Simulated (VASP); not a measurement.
# SrCa3 (Pm-3m) in VASP: further runs

SrCa3 is run at these levels: r2SCAN; tasks: single point.

Everything below comes from runs of VASP 6.6.1. Logs are shortened: lines on timing, memory, paths and dates and some standing lists are left out, and cuts for length are marked.

## (1) The cell of the first run

It takes space group Pm-3m (No. 221, cubic). The conventional cell has a = 5.856 Å, b = 5.856 Å, c = 5.856 Å, α = 90.00°, β = 90.00°, γ = 90.00°. Sr (site symmetry m-3m) has 12 Ca at 4.14 Å within 5.4 Å. Ca (site symmetry 4/mmm) has 4 Sr at 4.14 Å and 8 Ca at 4.14 Å within 5.4 Å.

## (2) Single point, r2SCAN

The input, POSCAR:

```
SrCa3
1.0
    5.8562539885      0.0000000000      0.0000000000
    0.0000000000      5.8562539885      0.0000000000
    0.0000000000      0.0000000000      5.8562539885
Sr Ca
1 3
Direct
    0.0000000000      0.0000000000      0.0000000000
    0.0000000000      0.5000000000      0.5000000000
    0.5000000000      0.0000000000      0.5000000000
    0.5000000000      0.5000000000      0.0000000000
```

The input, INCAR.step1:

```
SYSTEM = SrCa3
PREC     = Accurate       ! precision mode
ENCUT    = 520            ! plane-wave cutoff, eV
ISMEAR   = -1             ! smearing method
SIGMA    = 0.1            ! smearing width, eV
LREAL    = .False.        ! projectors in reciprocal space
LASPH    = .True.         ! aspherical terms in the spheres
NELM     = 60             ! most SCF steps
NBANDS   = 28             ! bands
GGA      = PE             ! functional
ALGO     = Normal         ! electronic algorithm
EDIFF    = 1E-4           ! SCF threshold, eV
LWAVE    = .True.         ! write WAVECAR
LCHARG   = .False.        ! write CHGCAR
```

The input, INCAR.step2:

```
SYSTEM = SrCa3
PREC     = Accurate       ! precision mode
ENCUT    = 520            ! plane-wave cutoff, eV
EDIFF    = 1E-7           ! SCF threshold, eV
ISMEAR   = -1             ! smearing method
SIGMA    = 0.1            ! smearing width, eV
LREAL    = .False.        ! projectors in reciprocal space
LASPH    = .True.         ! aspherical terms in the spheres
NELM     = 60             ! most SCF steps
ALGO     = Normal         ! electronic algorithm
ISIF     = 2              ! what is computed and relaxed
LWAVE    = .False.        ! write WAVECAR
LCHARG   = .False.        ! write CHGCAR
METAGGA  = R2SCAN         ! meta-GGA
LMIXTAU  = .True.       
NBANDS   = 28             ! bands
ISTART   = 1
```

The input, KPOINTS:

```
regular mesh
0
Gamma
  4 4 4
  0 0 0
```

Potentials or basis: VASP PAW PBE potentials, release 64 (Sr_sv, Ca_sv).

Command:

```bash
$ cat potpaw_PBE.64/Sr_sv/POTCAR potpaw_PBE.64/Ca_sv/POTCAR > POTCAR
$ cp INCAR.step1 INCAR
$ mpirun -np 1 vasp_std > vasp.out
$ cp INCAR.step2 INCAR
$ mpirun -np 1 vasp_std > vasp.out
```

OUTCAR:

```text
SYSTEM = SrCa3
   PREC = Accurate
   ENCUT = 520
   EDIFF = 1E-7
   ISMEAR = -1
   LREAL = .False.
   LASPH = .True.
   NELM = 60
   ISIF = 2
   METAGGA = R2SCAN
   ISTART = 1

 ion  position               nearest neighbor table
   1  0.000  0.000  0.000-   2 4.14   3 4.14   4 4.14   2 4.14   3 4.14   2 4.14   4 4.14   2 4.14
                             3 4.14   4 4.14   3 4.14   4 4.14
   2  0.000  0.500  0.500-   1 4.14   1 4.14   1 4.14   1 4.14
   3  0.500  0.000  0.500-   1 4.14   1 4.14   1 4.14   1 4.14
   4  0.500  0.500  0.000-   1 4.14   1 4.14   1 4.14   1 4.14

  LATTYP: Found a simple cubic cell.
 ALAT       =     5.8562539885

  Lattice vectors:

 A1 = (   5.8562539885,   0.0000000000,   0.0000000000)
 A2 = (   0.0000000000,   5.8562539885,   0.0000000000)
 A3 = (   0.0000000000,   0.0000000000,   5.8562539885)

Analysis of symmetry for initial positions (statically):
=====================================================================
 Subroutine PRICEL returns:
 Original cell was already a primitive cell.

 Routine SETGRP: Setting up the symmetry group for a
 simple cubic supercell.

 Subroutine GETGRP returns: Found 48 space group operations
 (whereof 48 operations were pure point group operations)
 out of a pool of 48 trial point group operations.

The static configuration has the point symmetry O_h .

Analysis of symmetry for dynamics (positions and initial velocities):
=====================================================================
 Subroutine PRICEL returns:
 Original cell was already a primitive cell.

 Routine SETGRP: Setting up the symmetry group for a
 simple cubic supercell.

 Subroutine GETGRP returns: Found 48 space group operations
 (whereof 48 operations were pure point group operations)
 out of a pool of 48 trial point group operations.

The dynamic configuration has the point symmetry O_h .

 Subroutine INISYM returns: Found 48 space group operations
 (whereof 48 operations are pure point group operations),
 and found     1 'primitive' translations

[... 75 lines left out ...]
   ISTART =      1    job   : 0-new  1-cont  2-samecut
   ICHARG =      0    charge: 1-file 2-atom 10-const
   ISPIN  =      1    spin polarized calculation?
   LNONCOLLINEAR =      F non collinear calculations
   LSORBIT =      F    spin-orbit coupling
   LASPH  =      T    aspherical Exc in radial PAW
   ENCUT  =  520.0 eV  38.22 Ry    6.18 a.u.  10.89 10.89 10.89*2*pi/ulx,y,z
   NELM   =     60;   NELMIN=  2; NELMDL=  0     # of ELM steps
   EDIFF  = 0.1E-06   stopping-criterion for ELM
   LREAL  =      F    real-space projection
   EDIFFG = 0.1E-05   stopping-criterion for IOM
   NSW    =      0    number of steps for IOM
   IBRION =     -1    ionic relax: 0-MD 1-quasi-New 2-CG
   NFREE  =      0    steps in history (QN), initial steepest desc. (CG)
   ISIF   =      2    stress and relaxation
   ISYM   =      2    0-nonsym 1-usesym 2-fastsym
   POTIM  = 0.5000    time-step for ionic-motion
   TEBEG  =    0.0;   TEEND  =   0.0 temperature during run
   PSTRESS=    0.0 pullay stress
   NELECT =      40.0000    total number of electrons
   NUPDOWN=      -1.0000    fix difference up-down
   EMIN   =  10.00;   EMAX   =-10.00  energy-range for DOS
   EFERMI =   0.00;   METHOD = LEGACY
   ISMEAR =    -1;   SIGMA  =   0.10  broadening in eV -4-tet -1-fermi 0-gaus
   EFERMI_NEDOS =   21; number of points for ismear=-14 and -15
   IALGO  =     38    algorithm
   IMIX   =      4    mixing-type and parameters
     AMIX     =   0.40;   BMIX     =  1.00
     AMIX_MAG =   1.60;   BMIX_MAG =  1.00
  volume/ion in A,a.u.               =      50.21       338.84
  Fermi-wavevector in a.u.,A,eV,Ry     =   0.956037  1.806649 12.435830  0.914008
  Thomas-Fermi vector in A             =   2.084929
   LORBIT       =      0    0 simple, 1 ext, 2 COOP (PROOUT), +10 PAW based schemes
   METAGGA = R2SCAN    functional components
   LHFCALC =     F    Hartree Fock is set to
   AEXX    =    0.0000 exact exchange contribution
   IVDW    =     0    specifies the selected vdW correction
   LEPSILON=     F    determine dielectric tensor
   LRPA    =     F    only Hartree local field effects (RPA)
 non-spin polarized calculation
  energy-cutoff  :      520.00
  volume of cell :      200.84
 maximum number of plane-waves:      5452
 NGX is ok and might be reduce to    48
   NGX = 21   NGY = 21   NGZ = 21

 number of electron      40.0000004 magnetization

 Free energy of the ion-electron system (eV)
  ---------------------------------------------------
  ext. energy  EPLUGINS =         0.00000000
  ---------------------------------------------------
  free energy    TOTEN  =       -36.19723878 eV

  energy without entropy =      -36.05518822  energy(sigma->0) =      -36.12621350

 E-fermi :   1.4646     XC(G=0):  -7.7751

 val. band max:        1.3801621215   @ k =   0.5000   0.2500   0.2500
 cond. band min:       1.4987749060   @ k =   0.2500   0.0000   0.0000
 fundamental gap:      0.1186127844
 Fermi energy:         1.4646105982

 k-point     1 :       0.0000    0.0000    0.0000
  band No.  band energies     occupation
      1     -42.6682      2.00000
      2     -42.6618      2.00000
      3     -42.6618      2.00000
      4     -36.3551      2.00000
      5     -22.7752      2.00000
      6     -22.7752      2.00000
[... 299 lines left out ...]
     27       3.8066      0.00000
     28       3.9162      0.00000

------------------------ aborting loop because EDIFF is reached ----------------------------------------

  FORCE on cell =-STRESS in cart. coord.  units (eV):
  Direction    XX          YY          ZZ          XY          YZ          ZX
  --------------------------------------------------------------------------------------
  -------------------------------------------------------------------------------------
  Total       -1.2982413     -1.2982413     -1.2982413      0.0000000      0.0000000     -0.0000000
  in kB      -10.3563400    -10.3563400    -10.3563400      0.0000000      0.0000000     -0.0000000
  external PRESSURE =     -10.3563400 kB  Pullay stress =       0.0000000 kB

 VOLUME and BASIS-vectors are now :
 -----------------------------------------------------------------------------
  energy-cutoff  :      520.00
  volume of cell :      200.84
      direct lattice vectors                 reciprocal lattice vectors
     5.856253988  0.000000000  0.000000000     0.170757621  0.000000000  0.000000000
     0.000000000  5.856253988  0.000000000     0.000000000  0.170757621  0.000000000
     0.000000000  0.000000000  5.856253988     0.000000000  0.000000000  0.170757621

 POSITION                                       TOTAL-FORCE (eV/Angst)
 -----------------------------------------------------------------------------------
      0.00000      0.00000      0.00000         0.000000      0.000000      0.000000
      0.00000      2.92813      2.92813         0.000000      0.000000      0.000000
      2.92813      0.00000      2.92813         0.000000      0.000000      0.000000
      2.92813      2.92813      0.00000         0.000000      0.000000      0.000000
 -----------------------------------------------------------------------------------
    total drift:                                0.000000     -0.000000     -0.000000

  FREE ENERGIE OF THE ION-ELECTRON SYSTEM (eV)
  ---------------------------------------------------
  free  energy   TOTEN  =       -36.1972387779 eV

  energy  without entropy=      -36.0551882213  energy(sigma->0) =      -36.12621350
```

It took 4.1 min on 1 thread of Oxide Virtual Turin-like, shared host; peak memory 0.35 GiB.

Results:

```yaml
Free_energy: -36.1972 eV
Pressure: -1.0 GPa
Band_gap_on_the_k_mesh: zero (bands 20 and 21 overlap by 0.82 eV)
```

Caveat: the PAW data sets were made with another functional, which shifts forces and pressure a little.

## (3) Single point, r2SCAN

This run uses another cell than the first one, of 51.38 Å³/atom.

The input, POSCAR:

```
SrCa3
1.0
    5.9013038665      0.0000000000      0.0000000000
    0.0000000000      5.9013038665      0.0000000000
    0.0000000000      0.0000000000      5.9013038665
Sr Ca
1 3
Direct
    0.0000000000      0.0000000000      0.0000000000
    0.0000000000      0.5000000000      0.5000000000
    0.5000000000      0.0000000000      0.5000000000
    0.5000000000      0.5000000000      0.0000000000
```

The input, INCAR.step1:

```
SYSTEM = SrCa3
PREC     = Accurate       ! precision mode
ENCUT    = 520            ! plane-wave cutoff, eV
ISMEAR   = -1             ! smearing method
SIGMA    = 0.1            ! smearing width, eV
LREAL    = .FALSE.        ! projectors in reciprocal space
LASPH    = .TRUE.         ! aspherical terms in the spheres
NELM     = 100            ! most SCF steps
NBANDS   = 28             ! bands
GGA      = PE             ! functional
ALGO     = Normal         ! electronic algorithm
EDIFF    = 1E-4           ! SCF threshold, eV
LWAVE    = .TRUE.         ! write WAVECAR
LCHARG   = .FALSE.        ! write CHGCAR
```

The input, INCAR.step2:

```
SYSTEM = SrCa3
PREC     = Accurate       ! precision mode
ENCUT    = 520            ! plane-wave cutoff, eV
EDIFF    = 1E-6           ! SCF threshold, eV
ISMEAR   = -1             ! smearing method
SIGMA    = 0.1            ! smearing width, eV
LREAL    = .FALSE.        ! projectors in reciprocal space
LASPH    = .TRUE.         ! aspherical terms in the spheres
NELM     = 100            ! most SCF steps
ALGO     = Normal         ! electronic algorithm
ISIF     = 2              ! what is computed and relaxed
LWAVE    = .FALSE.        ! write WAVECAR
LCHARG   = .TRUE.         ! write CHGCAR
METAGGA  = R2SCAN         ! meta-GGA
LMIXTAU  = .TRUE.       
LELF     = .TRUE.         ! ELF
LVHAR    = .TRUE.       
NBANDS   = 28             ! bands
ISTART   = 1
```

The input, KPOINTS:

```
regular mesh
0
G
  4 4 4
  0 0 0
```

Potentials or basis: VASP PAW PBE potentials, release 64 (Sr_sv, Ca_sv).

Command:

```bash
$ cat potpaw_PBE.64/Sr_sv/POTCAR potpaw_PBE.64/Ca_sv/POTCAR > POTCAR
$ cp INCAR.step1 INCAR
$ mpirun -np 1 vasp_std > vasp.out
$ cp INCAR.step2 INCAR
$ mpirun -np 1 vasp_std > vasp.out
```

Wall time 4 min (1 thread of Oxide Virtual Turin-like, shared host); peak memory 0.35 GiB.

The run converged. Its results:

```yaml
Free_energy: -36.1640 eV
Pressure: -1.3 GPa
Band_gap_on_the_k_mesh: zero (bands 20 and 21 overlap by 0.83 eV)
```

Levels at points of the mesh, in eV from the Fermi level:
| k point | band 16 | band 17 | band 18 | band 19 | band 20 | band 21 | band 22 | band 23 | band 24 | band 25 |
| --- | --- | --- | --- | --- | --- | --- | --- | --- | --- | --- |
| (0.00, 0.00, 0.00) | -19.23 | -3.91 | -0.40 | -0.40 | -0.13 | 0.79 | 0.79 | 0.79 | 0.79 | 0.79 |
| (0.50, 0.00, 0.00) | -19.23 | -2.65 | -2.62 | 0.21 | 0.42 | 0.62 | 0.62 | 0.85 | 0.85 | 1.50 |
| (0.50, 0.50, 0.00) | -19.23 | -1.66 | -1.49 | -1.49 | -1.42 | 0.98 | 0.98 | 1.02 | 1.27 | 1.55 |
| (0.50, 0.50, 0.50) | -19.23 | -1.00 | -1.00 | -1.00 | -0.60 | -0.41 | -0.21 | -0.21 | -0.21 | 2.31 |

Caveat: the PAW data sets were made with another functional, which shifts forces and pressure a little.

The gap in the log of VASP goes by the Fermi energy; the results here count the filled bands.